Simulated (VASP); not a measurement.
# ZrCu (Pm-3m) in VASP: single point with PBEsol

Aim: the single point of ZrCu with PBEsol.

All numbers are computed with VASP 6.6.1; they aren't measurements. Logs are shortened: lines on timing, memory, paths and dates and some standing lists are left out, and cuts for length are marked.

**1. Starting point**

The structure is cubic, space group Pm-3m (No. 221). The conventional cell has a = 3.253 Å, b = 3.253 Å, c = 3.253 Å, α = 90.00°, β = 90.00°, γ = 90.00°. Around Zr (site symmetry m-3m) lie 8 Cu at 2.82 Å. Cu (site symmetry m-3m) has 8 Zr at 2.82 Å as nearest neighbours.

The cell comes from a database or a generator and needn't be the stable form of this composition.

**2. Single point, PBEsol**

Contents of INCAR:

```
SYSTEM = ZrCu
PREC     = Accurate       ! precision mode
ENCUT    = 520            ! plane-wave cutoff, eV
EDIFF    = 1E-6           ! SCF threshold, eV
ISMEAR   = -1             ! smearing method
SIGMA    = 0.1            ! smearing width, eV
LREAL    = .False.        ! projectors in reciprocal space
LASPH    = .True.         ! aspherical terms in the spheres
NELM     = 80             ! most SCF steps
ALGO     = Normal         ! electronic algorithm
ISIF     = 2              ! what is computed and relaxed
LWAVE    = .False.        ! write WAVECAR
LCHARG   = .False.        ! write CHGCAR
GGA      = PS             ! functional
NBANDS   = 18             ! bands
```

Contents of KPOINTS:

```
regular mesh
0
Gamma
  7 7 7
  0 0 0
```

Contents of POSCAR:

```
ZrCu
1.0
    3.2526640000      0.0000000000      0.0000000000
    0.0000000000      3.2526640000      0.0000000000
    0.0000000000      0.0000000000      3.2526640000
Zr Cu
1 1
Direct
    0.5000000000      0.5000000000      0.5000000000
    0.0000000000      0.0000000000      0.0000000000
```

Potentials or basis: VASP PAW PBE potentials, release 64 (Zr_sv, Cu).

Run with:

```bash
$ cat potpaw_PBE.64/Zr_sv/POTCAR potpaw_PBE.64/Cu/POTCAR > POTCAR
$ mpirun -np 1 vasp_std > vasp.out
```

OUTCAR:

```text
SYSTEM = ZrCu
   PREC = Accurate
   ENCUT = 520
   EDIFF = 1E-6
   ISMEAR = -1
   LREAL = .False.
   LASPH = .True.
   NELM = 80
   ISIF = 2
   GGA = PS

 ion  position               nearest neighbor table
   1  0.500  0.500  0.500-   2 2.82   2 2.82   2 2.82   2 2.82   2 2.82   2 2.82   2 2.82   2 2.82

   2  0.000  0.000  0.000-   1 2.82   1 2.82   1 2.82   1 2.82   1 2.82   1 2.82   1 2.82   1 2.82

  LATTYP: Found a simple cubic cell.
 ALAT       =     3.2526640000

  Lattice vectors:

 A1 = (   3.2526640000,   0.0000000000,   0.0000000000)
 A2 = (   0.0000000000,   3.2526640000,   0.0000000000)
 A3 = (   0.0000000000,   0.0000000000,   3.2526640000)

Analysis of symmetry for initial positions (statically):
=====================================================================
 Subroutine PRICEL returns:
 Original cell was already a primitive cell.

 Routine SETGRP: Setting up the symmetry group for a
 simple cubic supercell.

 Subroutine GETGRP returns: Found 48 space group operations
 (whereof 48 operations were pure point group operations)
 out of a pool of 48 trial point group operations.

The static configuration has the point symmetry O_h .

Analysis of symmetry for dynamics (positions and initial velocities):
=====================================================================
 Subroutine PRICEL returns:
 Original cell was already a primitive cell.

 Routine SETGRP: Setting up the symmetry group for a
 simple cubic supercell.

 Subroutine GETGRP returns: Found 48 space group operations
 (whereof 48 operations were pure point group operations)
 out of a pool of 48 trial point group operations.

The dynamic configuration has the point symmetry O_h .

 Subroutine INISYM returns: Found 48 space group operations
 (whereof 48 operations are pure point group operations),
 and found     1 'primitive' translations

----------------------------------------------------------------------------------------

                                     Primitive cell

  volume of cell :      34.4126

  direct lattice vectors                    reciprocal lattice vectors
     3.252664000  0.000000000  0.000000000     0.307440301  0.000000000  0.000000000
     0.000000000  3.252664000  0.000000000     0.000000000  0.307440301  0.000000000
     0.000000000  0.000000000  3.252664000     0.000000000  0.000000000  0.307440301

  length of vectors
     3.252664000  3.252664000  3.252664000     0.307440301  0.307440301  0.307440301

  position of ions in fractional coordinates (direct lattice)
     0.500000000  0.500000000  0.500000000
     0.000000000  0.000000000  0.000000000

  ion indices of the primitive-cell ions
   primitive index   ion index
                 1           1
                 2           2

----------------------------------------------------------------------------------------

 KPOINTS: regular mesh

Automatic generation of k-mesh.
 Grid dimensions read from file:
 generate k-points for:    7    7    7

 Generating k-lattice:

  Cartesian coordinates                     Fractional coordinates (reciprocal lattice)
     0.043920043  0.000000000  0.000000000     0.142857143  0.000000000  0.000000000
     0.000000000  0.043920043  0.000000000     0.000000000  0.142857143  0.000000000
     0.000000000  0.000000000  0.043920043     0.000000000  0.000000000  0.142857143

  Length of vectors
     0.043920043  0.043920043  0.043920043

  Shift w.r.t. Gamma in fractional coordinates (k-lattice)
     0.000000000  0.000000000  0.000000000

 Subroutine IBZKPT returns following result:
 ===========================================

 Found     20 irreducible k-points:

 Following reciprocal coordinates:
            Coordinates               Weight
  0.000000  0.000000  0.000000      1.000000
  0.142857  0.000000  0.000000      6.000000
  0.285714  0.000000  0.000000      6.000000
  0.428571  0.000000  0.000000      6.000000
  0.142857  0.142857  0.000000     12.000000
  0.285714  0.142857  0.000000     24.000000
[... 12 lines left out ...]
  0.428571  0.428571  0.285714     24.000000
  0.428571  0.428571  0.428571      8.000000
   k-points           NKPTS =     20   k-points in BZ     NKDIM =     20   number of bands    NBANDS=     18
   number of dos      NEDOS =    301   number of ions     NIONS =      2
   total plane-waves  NPLWV =  13824
   dimension x,y,z NGX =    24 NGY =   24 NGZ =   24
   dimension x,y,z NGXF=    48 NGYF=   48 NGZF=   48
   ions per type =               1   1
   NGX,Y,Z   is equivalent  to a cutoff of  12.27, 12.27, 12.27 a.u.
   NGXF,Y,Z  is equivalent  to a cutoff of  24.53, 24.53, 24.53 a.u.
 SYSTEM =  ZrCu
   PREC   = accura    normal or accurate (medium, high low for compatibility)
   ISTART =      0    job   : 0-new  1-cont  2-samecut
   ICHARG =      2    charge: 1-file 2-atom 10-const
   ISPIN  =      1    spin polarized calculation?
   LNONCOLLINEAR =      F non collinear calculations
   LSORBIT =      F    spin-orbit coupling
   LASPH  =      T    aspherical Exc in radial PAW
   ENCUT  =  520.0 eV  38.22 Ry    6.18 a.u.   6.05  6.05  6.05*2*pi/ulx,y,z
   NELM   =     80;   NELMIN=  2; NELMDL= -5     # of ELM steps
   EDIFF  = 0.1E-05   stopping-criterion for ELM
   LREAL  =      F    real-space projection
   EDIFFG = 0.1E-04   stopping-criterion for IOM
   NSW    =      0    number of steps for IOM
   IBRION =     -1    ionic relax: 0-MD 1-quasi-New 2-CG
   NFREE  =      0    steps in history (QN), initial steepest desc. (CG)
   ISIF   =      2    stress and relaxation
   ISYM   =      2    0-nonsym 1-usesym 2-fastsym
   POTIM  = 0.5000    time-step for ionic-motion
   TEBEG  =    0.0;   TEEND  =   0.0 temperature during run
   PSTRESS=    0.0 pullay stress
   NELECT =      23.0000    total number of electrons
   NUPDOWN=      -1.0000    fix difference up-down
   EMIN   =  10.00;   EMAX   =-10.00  energy-range for DOS
   EFERMI =   0.00;   METHOD = LEGACY
   ISMEAR =    -1;   SIGMA  =   0.10  broadening in eV -4-tet -1-fermi 0-gaus
   EFERMI_NEDOS =   21; number of points for ismear=-14 and -15
   IALGO  =     38    algorithm
   IMIX   =      4    mixing-type and parameters
     AMIX     =   0.40;   BMIX     =  1.00
     AMIX_MAG =   1.60;   BMIX_MAG =  1.00
  volume/ion in A,a.u.               =      17.21       116.11
  Fermi-wavevector in a.u.,A,eV,Ry     =   1.431347  2.704853 27.874990  2.048754
  Thomas-Fermi vector in A             =   2.551093
   LORBIT       =      0    0 simple, 1 ext, 2 COOP (PROOUT), +10 PAW based schemes
   GGA     = PS    functional components
   LHFCALC =     F    Hartree Fock is set to
   AEXX    =    0.0000 exact exchange contribution
   IVDW    =     0    specifies the selected vdW correction
   LEPSILON=     F    determine dielectric tensor
   LRPA    =     F    only Hartree local field effects (RPA)
 non-spin polarized calculation
  energy-cutoff  :      520.00
  volume of cell :       34.41
 maximum number of plane-waves:       940
   NGX = 13   NGY = 13   NGZ = 13

 number of electron      22.9999977 magnetization

 Free energy of the ion-electron system (eV)
  ---------------------------------------------------
  ext. energy  EPLUGINS =         0.00000000
  ---------------------------------------------------
  free energy    TOTEN  =       -13.63042102 eV

  energy without entropy =      -13.53958939  energy(sigma->0) =      -13.58500521

 E-fermi :   8.5774     XC(G=0): -11.8986

 val. band max:        8.5527910682   @ k =   0.1429   0.0000   0.0000
 cond. band min:       8.6037711526   @ k =   0.1429   0.1429   0.1429
 fundamental gap:      0.0509800844
 Fermi energy:         8.5773598470

 k-point     1 :       0.0000    0.0000    0.0000
  band No.  band energies     occupation
      1     -40.1275      2.00000
      2     -17.9656      2.00000
      3     -17.9656      2.00000
      4     -17.9656      2.00000
      5       1.3735      2.00000
      6       4.4609      2.00000
[... 10 lines left out ...]
     17      15.4975      0.00000
     18      15.4975      0.00000

 k-point     2 :       0.1429    0.0000    0.0000
  band No.  band energies     occupation
      1     -40.1198      2.00000
      2     -18.0606      2.00000
      3     -17.9578      2.00000
      4     -17.9578      2.00000
      5       1.7484      2.00000
      6       4.5699      2.00000
[... 10 lines left out ...]
     17      16.7135      0.00000
     18      16.7135      0.00000

 k-point     3 :       0.2857    0.0000    0.0000
  band No.  band energies     occupation
      1     -40.1022      2.00000
      2     -18.2684      2.00000
      3     -17.9405      2.00000
      4     -17.9405      2.00000
      5       2.7727      2.00000
      6       4.8422      2.00000
[... 10 lines left out ...]
     17      18.8528      0.00000
     18      18.8528      0.00000

 k-point     4 :       0.4286    0.0000    0.0000
  band No.  band energies     occupation
      1     -40.0881      2.00000
      2     -18.4297      2.00000
      3     -17.9265      2.00000
      4     -17.9265      2.00000
      5       4.1435      2.00000
      6       5.0254      2.00000
[... 291 lines left out ...]
      4     -18.1723      2.00000
      5       4.7829      2.00000
      6       4.9660      2.00000
[... 10 lines left out ...]
     17      15.4472      0.00000
     18      19.0132      0.00000

 k-point    19 :       0.4286    0.4286    0.2857
  band No.  band energies     occupation
      1     -40.0266      2.00000
      2     -18.3258      2.00000
      3     -18.3235      2.00000
      4     -18.1582      2.00000
      5       4.8017      2.00000
      6       4.9973      2.00000
[... 10 lines left out ...]
     17      15.3099      0.00000
     18      17.8420      0.00000

 k-point    20 :       0.4286    0.4286    0.4286
  band No.  band energies     occupation
      1     -40.0133      2.00000
      2     -18.3068      2.00000
      3     -18.3045      2.00000
      4     -18.3045      2.00000
      5       5.0957      2.00000
      6       5.2163      2.00000
[... 10 lines left out ...]
     17      16.5109      0.00000
     18      16.5109      0.00000

------------------------ aborting loop because EDIFF is reached ----------------------------------------

  FORCE on cell =-STRESS in cart. coord.  units (eV):
  Direction    XX          YY          ZZ          XY          YZ          ZX
  --------------------------------------------------------------------------------------
  -------------------------------------------------------------------------------------
  Total       -0.5188341     -0.5188341     -0.5188341      0.0000000     -0.0000000      0.0000000
  in kB      -24.1558050    -24.1558050    -24.1558050      0.0000000     -0.0000000      0.0000000
  external PRESSURE =     -24.1558050 kB  Pullay stress =       0.0000000 kB

 VOLUME and BASIS-vectors are now :
 -----------------------------------------------------------------------------
  energy-cutoff  :      520.00
  volume of cell :       34.41
      direct lattice vectors                 reciprocal lattice vectors
     3.252664000  0.000000000  0.000000000     0.307440301  0.000000000  0.000000000
     0.000000000  3.252664000  0.000000000     0.000000000  0.307440301  0.000000000
     0.000000000  0.000000000  3.252664000     0.000000000  0.000000000  0.307440301

 POSITION                                       TOTAL-FORCE (eV/Angst)
 -----------------------------------------------------------------------------------
      1.62633      1.62633      1.62633         0.000000      0.000000      0.000000
      0.00000      0.00000      0.00000         0.000000      0.000000      0.000000
 -----------------------------------------------------------------------------------
    total drift:                                0.000000      0.000000     -0.000000

  FREE ENERGIE OF THE ION-ELECTRON SYSTEM (eV)
  ---------------------------------------------------
  free  energy   TOTEN  =       -13.6304210241 eV

  energy  without entropy=      -13.5395893913  energy(sigma->0) =      -13.58500521
```

Run time: 11 s. Hardware: 1 thread of AMD EPYC 7R13 (Zen 3), shared host; peak memory 0.11 GiB.

What came out:

* Free energy: -13.6304 eV
* Pressure: -2.4 GPa
* Band gap on the k mesh: none (metal or under the smearing width)

Caveat: the PAW data sets were made with another functional, which shifts forces and pressure a little.
